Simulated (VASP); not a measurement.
# Li (Im-3m) in VASP: settings compared

One crystal, Li, is run at these levels: r2SCAN, PBE; tasks: single point.

All numbers are computed with VASP 6.6.1; they aren't measurements. Logs are shortened: lines on timing, memory, paths and dates and some standing lists are left out, and cuts for length are marked.

## 1. The crystal as given

The structure is cubic, space group Im-3m (No. 229). The conventional cell has a = 3.533 Å, b = 3.533 Å, c = 3.533 Å, α = 90.00°, β = 90.00°, γ = 90.00°. Li (site symmetry m-3m) has 8 Li at 3.06 Å as nearest neighbours.

## 2. Single point, r2SCAN

POSCAR

```
Li
1.0
   -1.7662705373      1.7662705373      1.7662705373
    1.7662705373     -1.7662705373      1.7662705373
    1.7662705373      1.7662705373     -1.7662705373
Li
1
Direct
    0.0000000000      0.0000000000      0.0000000000
```

INCAR.step1

```
SYSTEM = Li
ALGO     = Normal         ! electronic algorithm
EDIFF    = 1E-4           ! SCF threshold, eV
ENCUT    = 520            ! plane-wave cutoff, eV
GGA      = PE             ! functional
ISMEAR   = -1             ! smearing method
LASPH    = .True.         ! aspherical terms in the spheres
LCHARG   = .False.        ! write CHGCAR
LREAL    = .False.        ! projectors in reciprocal space
LWAVE    = .True.         ! write WAVECAR
NBANDS   = 8              ! bands
NELM     = 60             ! most SCF steps
PREC     = Accurate       ! precision mode
SIGMA    = 0.05           ! smearing width, eV
```

INCAR.step2

```
SYSTEM = Li
ALGO     = Normal         ! electronic algorithm
EDIFF    = 1E-6           ! SCF threshold, eV
ENCUT    = 520            ! plane-wave cutoff, eV
ISIF     = 2              ! what is computed and relaxed
ISMEAR   = -1             ! smearing method
ISTART   = 1            
LASPH    = .True.         ! aspherical terms in the spheres
LCHARG   = .False.        ! write CHGCAR
LMIXTAU  = .True.       
LREAL    = .False.        ! projectors in reciprocal space
LWAVE    = .False.        ! write WAVECAR
METAGGA  = R2SCAN         ! meta-GGA
NBANDS   = 8              ! bands
NELM     = 60             ! most SCF steps
PREC     = Accurate       ! precision mode
SIGMA    = 0.05           ! smearing width, eV
```

KPOINTS

```
k-points
0
Gamma
  11 11 11
  0 0 0
```

Potentials or basis: VASP PAW PBE potentials, release 64 (Li_sv).

Started as:

```sh
> cat potpaw_PBE.64/Li_sv/POTCAR > POTCAR
> cp INCAR.step1 INCAR
> mpirun -np 1 vasp_std > vasp.out
> cp INCAR.step2 INCAR
> mpirun -np 1 vasp_std > vasp.out
```

OUTCAR:

```text
SYSTEM = Li
   EDIFF = 1E-6
   ENCUT = 520
   ISIF = 2
   ISMEAR = -1
   ISTART = 1
   LASPH = .True.
   LREAL = .False.
   METAGGA = R2SCAN
   NELM = 60
   PREC = Accurate

 ion  position               nearest neighbor table
   1  0.000  0.000  0.000-

  LATTYP: Found a body centered cubic cell.
 ALAT       =     3.5325410746

  Lattice vectors:

 A1 = (  -1.7662705373,   1.7662705373,   1.7662705373)
 A2 = (   1.7662705373,  -1.7662705373,   1.7662705373)
 A3 = (   1.7662705373,   1.7662705373,  -1.7662705373)

Analysis of symmetry for initial positions (statically):
=====================================================================
 Subroutine PRICEL returns:
 Original cell was already a primitive cell.

 Routine SETGRP: Setting up the symmetry group for a
 body centered cubic supercell.

 Subroutine GETGRP returns: Found 48 space group operations
 (whereof 48 operations were pure point group operations)
 out of a pool of 48 trial point group operations.

The static configuration has the point symmetry O_h .

Analysis of symmetry for dynamics (positions and initial velocities):
=====================================================================
 Subroutine PRICEL returns:
 Original cell was already a primitive cell.

 Routine SETGRP: Setting up the symmetry group for a
 body centered cubic supercell.

 Subroutine GETGRP returns: Found 48 space group operations
 (whereof 48 operations were pure point group operations)
 out of a pool of 48 trial point group operations.

The dynamic configuration has the point symmetry O_h .

 Subroutine INISYM returns: Found 48 space group operations
 (whereof 48 operations are pure point group operations),
 and found     1 'primitive' translations

----------------------------------------------------------------------------------------

                                     Primitive cell

  volume of cell :      22.0410

  direct lattice vectors                    reciprocal lattice vectors
    -1.766270537  1.766270537  1.766270537     0.000000000  0.283082342  0.283082342
     1.766270537 -1.766270537  1.766270537     0.283082342  0.000000000  0.283082342
     1.766270537  1.766270537 -1.766270537     0.283082342  0.283082342  0.000000000

  length of vectors
     3.059270311  3.059270311  3.059270311     0.400338887  0.400338887  0.400338887

  position of ions in fractional coordinates (direct lattice)
     0.000000000  0.000000000  0.000000000

  ion indices of the primitive-cell ions
   primitive index   ion index
[... 75 lines left out ...]
   EDIFFG = 0.1E-04   stopping-criterion for IOM
   NSW    =      0    number of steps for IOM
   IBRION =     -1    ionic relax: 0-MD 1-quasi-New 2-CG
   NFREE  =      0    steps in history (QN), initial steepest desc. (CG)
   ISIF   =      2    stress and relaxation
   ISYM   =      2    0-nonsym 1-usesym 2-fastsym
   POTIM  = 0.5000    time-step for ionic-motion
   TEBEG  =    0.0;   TEEND  =   0.0 temperature during run
   PSTRESS=    0.0 pullay stress
   NELECT =       3.0000    total number of electrons
   NUPDOWN=      -1.0000    fix difference up-down
   EMIN   =  10.00;   EMAX   =-10.00  energy-range for DOS
   EFERMI =   0.00;   METHOD = LEGACY
   ISMEAR =    -1;   SIGMA  =   0.05  broadening in eV -4-tet -1-fermi 0-gaus
   EFERMI_NEDOS =   21; number of points for ismear=-14 and -15
   IALGO  =     38    algorithm
   IMIX   =      4    mixing-type and parameters
     AMIX     =   0.40;   BMIX     =  1.00
     AMIX_MAG =   1.60;   BMIX_MAG =  1.00
  volume/ion in A,a.u.               =      22.04       148.74
  Fermi-wavevector in a.u.,A,eV,Ry     =   0.842115  1.591366  9.648674  0.709158
  Thomas-Fermi vector in A             =   1.956769
   LORBIT       =      0    0 simple, 1 ext, 2 COOP (PROOUT), +10 PAW based schemes
   METAGGA = R2SCAN    functional components
   LHFCALC =     F    Hartree Fock is set to
   AEXX    =    0.0000 exact exchange contribution
   IVDW    =     0    specifies the selected vdW correction
   LEPSILON=     F    determine dielectric tensor
   LRPA    =     F    only Hartree local field effects (RPA)
 non-spin polarized calculation
  energy-cutoff  :      520.00
  volume of cell :       22.04
 maximum number of plane-waves:       606
   NGX = 11   NGY = 11   NGZ = 11

 number of electron       2.9999995 magnetization

 Free energy of the ion-electron system (eV)
  ---------------------------------------------------
  ext. energy  EPLUGINS =         0.00000000
  ---------------------------------------------------
  free energy    TOTEN  =        -2.38606587 eV

  energy without entropy =       -2.38252408  energy(sigma->0) =       -2.38429497

 E-fermi :   0.4454     XC(G=0):  -7.2333

 val. band max:        0.4035449280   @ k =  -0.3636   0.4545   0.0909
 cond. band min:       0.4517403568   @ k =   0.4545   0.0000   0.0000
 fundamental gap:      0.0481954288
 Fermi energy:         0.4453944580

 k-point     1 :       0.0000    0.0000    0.0000
  band No.  band energies     occupation
      1     -47.8578      2.00000
      2      -3.3052      2.00000
      3      15.8425      0.00000
      4      15.8437      0.00000
      5      15.8437      0.00000
      6      19.8986      0.00000
      7      19.8989      0.00000
      8      19.8989      0.00000
[... 243 lines left out ...]
 k-point    24 :       0.3636    0.1818    0.0909
  band No.  band energies     occupation
      1     -47.8423      2.00000
      2       1.7157      0.00000
      3       3.7654      0.00000
      4       7.3480      0.00000
      5      10.0867      0.00000
      6      20.4318      0.00000
      7      21.5031      0.00000
      8      24.8792      0.00000

 [... further k-points ...]

------------------------ aborting loop because EDIFF is reached ----------------------------------------

  FORCE on cell =-STRESS in cart. coord.  units (eV):
  Direction    XX          YY          ZZ          XY          YZ          ZX
  --------------------------------------------------------------------------------------
  -------------------------------------------------------------------------------------
  Total       -0.0713574     -0.0713574     -0.0713574      0.0000000      0.0000000     -0.0000000
  in kB       -5.1870209     -5.1870209     -5.1870209      0.0000000      0.0000000     -0.0000000
  external PRESSURE =      -5.1870209 kB  Pullay stress =       0.0000000 kB

 VOLUME and BASIS-vectors are now :
 -----------------------------------------------------------------------------
  energy-cutoff  :      520.00
  volume of cell :       22.04
      direct lattice vectors                 reciprocal lattice vectors
    -1.766270537  1.766270537  1.766270537     0.000000000  0.283082342  0.283082342
     1.766270537 -1.766270537  1.766270537     0.283082342  0.000000000  0.283082342
     1.766270537  1.766270537 -1.766270537     0.283082342  0.283082342  0.000000000

 POSITION                                       TOTAL-FORCE (eV/Angst)
 -----------------------------------------------------------------------------------
      0.00000      0.00000      0.00000        -0.000000     -0.000000      0.000000
 -----------------------------------------------------------------------------------
    total drift:                                0.000000      0.000000     -0.000000

  FREE ENERGIE OF THE ION-ELECTRON SYSTEM (eV)
  ---------------------------------------------------
  free  energy   TOTEN  =        -2.3860658675 eV

  energy  without entropy=       -2.3825240751  energy(sigma->0) =       -2.38429497
```

Run time: 12 s. Hardware: 1 thread of Intel Xeon 6975P-C (Granite Rapids), shared host; peak memory 0.13 GiB.

Results:

- Free energy: -2.3861 eV
- Band gap on the k mesh: none (metal or under the smearing width)

Levels at points of the mesh, in eV from the Fermi level:
```csv
k point,band 1,band 2,band 3,band 4,band 5
"(0.00, 0.00, 0.00)",-48.30,-3.75,15.40,15.40,15.40
```

Caveat: the cutoff is under 1.25 times the usual one of these potentials, so pressure, stress and relaxed cells hold a basis-set (Pulay) error; the PAW data sets were made with another functional, which shifts forces and pressure a little.

(Continued in part 2 of 2.)
